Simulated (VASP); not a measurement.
# CaF2: lattice, stiffness and zone-centre modes, part 2 of 2

What lattice, stiffness and vibrations does CaF2 have at one level of theory? The starting structure is a measured crystal structure from the Crystallography Open Database. All runs use LDA.

VASP 6.6.1.

So far. Step 3 (Elastic constants): The elastic tensor has C11 = 187.9, C12 = 61.2, C44 = 40.1 GPa; its Hill averages are a bulk modulus of 103.5 and a shear modulus of 48.2 GPa. Step 4 (Modes of the relaxed cell): The zone-centre modes at 12.666 Å³ an atom are T2g 338.3, T1u 281.7 cm⁻¹.

### Step 5. Modes at 0.97 of that volume

Level of this step: LDA; plane waves and PAW (Ca_sv, F) (VASP).

Shape and positions were first relaxed at this volume, in a run that isn't shown.

INCAR

```
SYSTEM = CaF2
PREC = Accurate
ENCUT = 560
EDIFF = 1E-08
NELM = 100
ISMEAR = 0
SIGMA = 0.03
LREAL = .FALSE.
ALGO = Normal
GGA = CA
NBANDS = 18
LORBIT = 11
LWAVE = .FALSE.
LCHARG = .FALSE.
KPAR = 4
IBRION = 8
LEPSILON = .TRUE.
LPEAD = .TRUE.
ISIF = 2
```

POSCAR

```
CaF2
1.0
    0.0000000000      2.6414086006      2.6414086006
    2.6414086006      0.0000000000      2.6414086006
    2.6414086006      2.6414086006      0.0000000000
Ca F
1 2
Direct
    0.5000000000      0.5000000000      0.5000000000
    0.7500000000      0.7500000000      0.7500000000
    0.2500000000      0.2500000000      0.2500000000
```

KPOINTS

```
Automatic mesh
0
Gamma
14 14 14
0 0 0
```

PAW data sets: Ca_sv and F (LDA family, release 64).

Run with:

```console
$ mpirun -np 4 vasp_std
```

What it wrote:

```text
[... set-up lines as in an earlier step ...]
 entering main loop
       N       E                     dE             d eps       ncg     rms          rms(c)
DAV:   1     0.227749114861E+03    0.22775E+03   -0.14395E+04  3744   0.145E+03
DAV:   2    -0.687523386106E+01   -0.23462E+03   -0.22816E+03  4484   0.386E+02
DAV:   3    -0.197332256832E+02   -0.12858E+02   -0.12812E+02  4964   0.930E+01
DAV:   4    -0.202739325167E+02   -0.54071E+00   -0.54021E+00  5792   0.113E+01
[...]
DAV:  13    -0.189947681211E+02   -0.79383E-07   -0.74004E-07  4094   0.915E-03    0.157E-03
DAV:  14    -0.189947680845E+02    0.36601E-07   -0.21211E-07  4176   0.343E-03    0.221E-04
DAV:  15    -0.189947680846E+02   -0.10186E-09   -0.20550E-09  2148   0.536E-04
   1 F= -.18994768E+02 E0= -.18994768E+02  d E =-.311732E-22
 Linear response reoptimize wavefunctions to high precision
DAV:   1    -0.189947680844E+02    0.15370E-09   -0.69477E-10  3106   0.304E-04
DAV:   2    -0.189947680844E+02    0.63665E-11   -0.21523E-10  1944   0.114E-04
 Linear response to external field (no local field effect), progress :
[...]
RMM:  29    -0.403386541776E+00    0.26349E-08   -0.77853E-08 11488   0.384E-05    0.237E-05
 first order change of Fermi-energy   0.32653E-01
 force on displaced ion       1 direction 1 :  -6.627   0.000   0.000
 Born effective charge ion    1 direction 1 :   2.385   0.000   0.000
 Linear response progress:
  Degree of freedom:   2/  2
       N       E                     dE             d eps       ncg     rms          rms(c)
RMM:   1    -0.536393557512E+00   -0.53639E+00    0.47859E-01 31151   0.451E+00
RMM:   2    -0.522295623739E+00    0.14098E-01   -0.13891E-02 25690   0.935E-01    0.915E-02
RMM:   3    -0.523617037995E+00   -0.13214E-02   -0.13927E-03 31530   0.208E-01    0.471E-02
RMM:   4    -0.525297875738E+00   -0.16808E-02   -0.61354E-04 30970   0.134E-01    0.100E-02
[...]
RMM:  14    -0.525410082864E+00   -0.43686E-07   -0.94359E-09 40529   0.383E-05    0.809E-07
RMM:  15    -0.525410060553E+00    0.22311E-07    0.13026E-08 39799   0.207E-05    0.259E-06
RMM:  16    -0.525410069426E+00   -0.88726E-08    0.53704E-10 39520   0.123E-05    0.143E-06
 first order change of Fermi-energy   0.28301E-01
 force on displaced ion       2 direction 1 :  -6.155   0.000   0.000
 Born effective charge ion    2 direction 1 :  -1.192   0.000   0.000
 Born effective charges drift removed
 Linear response finished
```

Wall time 20 min (4 MPI ranks of AMD EPYC 7R43, shared host); peak memory 3.6 GiB; 80 min of CPU time.

From OUTCAR (step 5):

```text
  Total        0.7677405      0.7677405      0.7677405      0.0000000      0.0000000      0.0000000
  in kB       33.3724639     33.3724639     33.3724639      0.0000000      0.0000000      0.0000000
  external PRESSURE =      33.3724639 kB  Pullay stress =       0.0000000 kB

 POSITION                                       TOTAL-FORCE (eV/Angst)
 -----------------------------------------------------------------------------------
      2.64141      2.64141      2.64141         0.000000      0.000000      0.000000
      3.96211      3.96211      3.96211         0.000000      0.000000      0.000000
      1.32070      1.32070      1.32070        -0.000000     -0.000000     -0.000000
 -----------------------------------------------------------------------------------
    total drift:                                0.000000     -0.000000      0.000000

 MACROSCOPIC STATIC DIELECTRIC TENSOR (including local field effects in DFT)
 ------------------------------------------------------
           2.380180    -0.000000     0.000000
           0.000000     2.380180     0.000000
          -0.000000    -0.000000     2.380180
 ------------------------------------------------------

 MACROSCOPIC STATIC DIELECTRIC TENSOR IONIC CONTRIBUTION
 ------------------------------------------------------
           4.201715     0.000000     0.000000
           0.000000     4.201715     0.000000
           0.000000     0.000000     4.201715
 ------------------------------------------------------

[... 1 part as in an earlier step ...]

[... 1 further part left out ...]
```

The zone-centre modes at 12.286 Å³ an atom are T2g 358.3, T1u 304.6 cm⁻¹.

### Step 6. Modes at 1.03 of that volume

Shape and positions were first relaxed at this volume, in a run that isn't shown.

INCAR is that of step 5.

POSCAR

```
CaF2
1.0
    0.0000000000      2.6947847713      2.6947847713
    2.6947847713      0.0000000000      2.6947847713
    2.6947847713      2.6947847713      0.0000000000
Ca F
1 2
Direct
    0.5000000000      0.5000000000      0.5000000000
    0.7500000000      0.7500000000      0.7500000000
    0.2500000000      0.2500000000      0.2500000000
```

KPOINTS is that of step 5.

Run with:

```console
$ mpirun -np 4 vasp_std
```

What it wrote:

```text
[... set-up lines as in an earlier step ...]
 entering main loop
       N       E                     dE             d eps       ncg     rms          rms(c)
DAV:   1     0.226969558129E+03    0.22697E+03   -0.14321E+04  3744   0.144E+03
DAV:   2    -0.737330569091E+01   -0.23434E+03   -0.22732E+03  4512   0.380E+02
DAV:   3    -0.197707232862E+02   -0.12397E+02   -0.12358E+02  5002   0.912E+01
DAV:   4    -0.202744108259E+02   -0.50369E+00   -0.50314E+00  5900   0.108E+01
[...]
DAV:  13    -0.190009634996E+02   -0.94279E-07   -0.17338E-06  4010   0.124E-02    0.272E-03
DAV:  14    -0.190009633740E+02    0.12561E-06   -0.66237E-07  4096   0.594E-03    0.206E-04
DAV:  15    -0.190009633753E+02   -0.13197E-08   -0.88461E-09  2918   0.107E-03
   1 F= -.19000963E+02 E0= -.19000963E+02  d E =-.922220E-31
 Linear response reoptimize wavefunctions to high precision
DAV:   1    -0.190009633753E+02    0.20918E-10   -0.25099E-09  3700   0.384E-04
DAV:   2    -0.190009633753E+02   -0.22737E-10   -0.21907E-10  1968   0.109E-04
 Linear response to external field (no local field effect), progress :
[...]
RMM:  33    -0.405781872880E+00   -0.63361E-08   -0.66551E-09 15016   0.263E-05    0.230E-06
 first order change of Fermi-energy  -0.64452E-05
 force on displaced ion       1 direction 1 :  -4.894   0.000   0.000
 Born effective charge ion    1 direction 1 :   2.369   0.000   0.000
 Linear response progress:
  Degree of freedom:   2/  2
       N       E                     dE             d eps       ncg     rms          rms(c)
RMM:   1    -0.535738650147E+00   -0.53574E+00    0.49110E-01 30703   0.448E+00
RMM:   2    -0.522899523783E+00    0.12839E-01   -0.15178E-02 25726   0.942E-01    0.870E-02
RMM:   3    -0.524175625460E+00   -0.12761E-02   -0.13776E-03 31508   0.203E-01    0.454E-02
RMM:   4    -0.525802038657E+00   -0.16264E-02   -0.59232E-04 30808   0.130E-01    0.100E-02
[...]
RMM:  14    -0.525897389794E+00   -0.28173E-07    0.20944E-09 41093   0.411E-05    0.530E-06
RMM:  15    -0.525897423329E+00   -0.33535E-07   -0.69403E-09 40169   0.222E-05    0.165E-06
RMM:  16    -0.525897423153E+00    0.17637E-09    0.15449E-08 40274   0.122E-05    0.140E-06
 first order change of Fermi-energy   0.23674E-04
 force on displaced ion       2 direction 1 :  -4.823  -0.000  -0.000
 Born effective charge ion    2 direction 1 :  -1.185   0.000   0.000
 Born effective charges drift removed
 Linear response finished
```

Run time: 16 min. Hardware: 4 MPI ranks; peak memory 3.8 GiB; 61 min of CPU time.

From OUTCAR (step 6):

```text
  Total       -0.6886494     -0.6886494     -0.6886494      0.0000000      0.0000000      0.0000000
  in kB      -28.1907411    -28.1907411    -28.1907411      0.0000000      0.0000000      0.0000000
  external PRESSURE =     -28.1907411 kB  Pullay stress =       0.0000000 kB

 POSITION                                       TOTAL-FORCE (eV/Angst)
 -----------------------------------------------------------------------------------
      2.69478      2.69478      2.69478         0.000000     -0.000000     -0.000000
      4.04218      4.04218      4.04218        -0.000000     -0.000000     -0.000000
      1.34739      1.34739      1.34739         0.000000      0.000000      0.000000
 -----------------------------------------------------------------------------------
    total drift:                                0.000000     -0.000000      0.000000

 MACROSCOPIC STATIC DIELECTRIC TENSOR (including local field effects in DFT)
 ------------------------------------------------------
           2.338980     0.000000    -0.000000
           0.000000     2.338980     0.000000
          -0.000000    -0.000000     2.338980
 ------------------------------------------------------

 MACROSCOPIC STATIC DIELECTRIC TENSOR IONIC CONTRIBUTION
 ------------------------------------------------------
           5.321230     0.000000    -0.000000
           0.000000     5.321230    -0.000000
          -0.000000    -0.000000     5.321230
 ------------------------------------------------------

[... 1 part as in an earlier step ...]

[... 1 further part left out ...]
```

The zone-centre modes at 13.046 Å³ an atom are T2g 321.6, T1u 260.5 cm⁻¹.

### Step 7. Comparison

| run | volume (Å³/atom) | T2g | T1u | core minutes |
| --- | --- | --- | --- | --- |
| relaxation | 12.666 | - | - | 0.707 |
| elastic constants | 12.666 | - | - | 38.9 |
| modes of the relaxed cell | 12.666 | 338.3 | 281.7 | 71.0 |
| modes at 0.97 of that volume | 12.286 | 358.3 | 304.6 | 79.9 |
| modes at 1.03 of that volume | 13.046 | 321.6 | 260.5 | 63.3 |

Modes are in cm⁻¹, degenerate ones as one, matched by symmetry and order. A number in brackets counts the listed modes of one symmetry from the lowest. The symmetry labels come from an automatic analysis and can be wrong where levels nearly coincide. Core minutes are wall time times ranks of the run shown, on a shared host.

### Step 8. Summary of results

```yaml
relaxed_volume: 12.67 Å³/atom
bulk_modulus_from_two_volumes: 103 GPa
hill_shear_modulus: 48.2 GPa
mode_t2g: 338.3 cm⁻¹
mode_t1u: 281.7 cm⁻¹
grueneisen_parameter_of_t2g: 1.80
grueneisen_parameter_of_t1u: 2.61
```

In words: At the LDA level CaF2 relaxes to 12.67 Å³ an atom. The bulk modulus is 102.7 GPa from the pressures at two volumes and 103.5 GPa as the Hill average of the elastic tensor, so the two routes agree. The mode Grüneisen parameters, from the cells at 0.97 and 1.03 of the volume, run from 1.80 (T2g) to 2.61 (T1u). The dielectric constants and Born charges in the logs aren't compared here; at a small gap they can be far off, and in a run without a gap they mean nothing. The frequencies are harmonic, and the splitting of polar modes by their long-range field is left out. All values are for a static lattice. Further runs on this material are not shown.

[Lines on the potential files, build, host, timing and source positions are cut from VASP's logs without a mark.]

[Logs are printed without paths, hosts, clocks, repeated set-up lines and the standing remarks that a program may print on its own settings, such as how far it seeks lower states.]

[Hosts, paths, dates, database ids (printed as entryN), source tags and the programs' standing remarks are cut or masked in the printed files.]
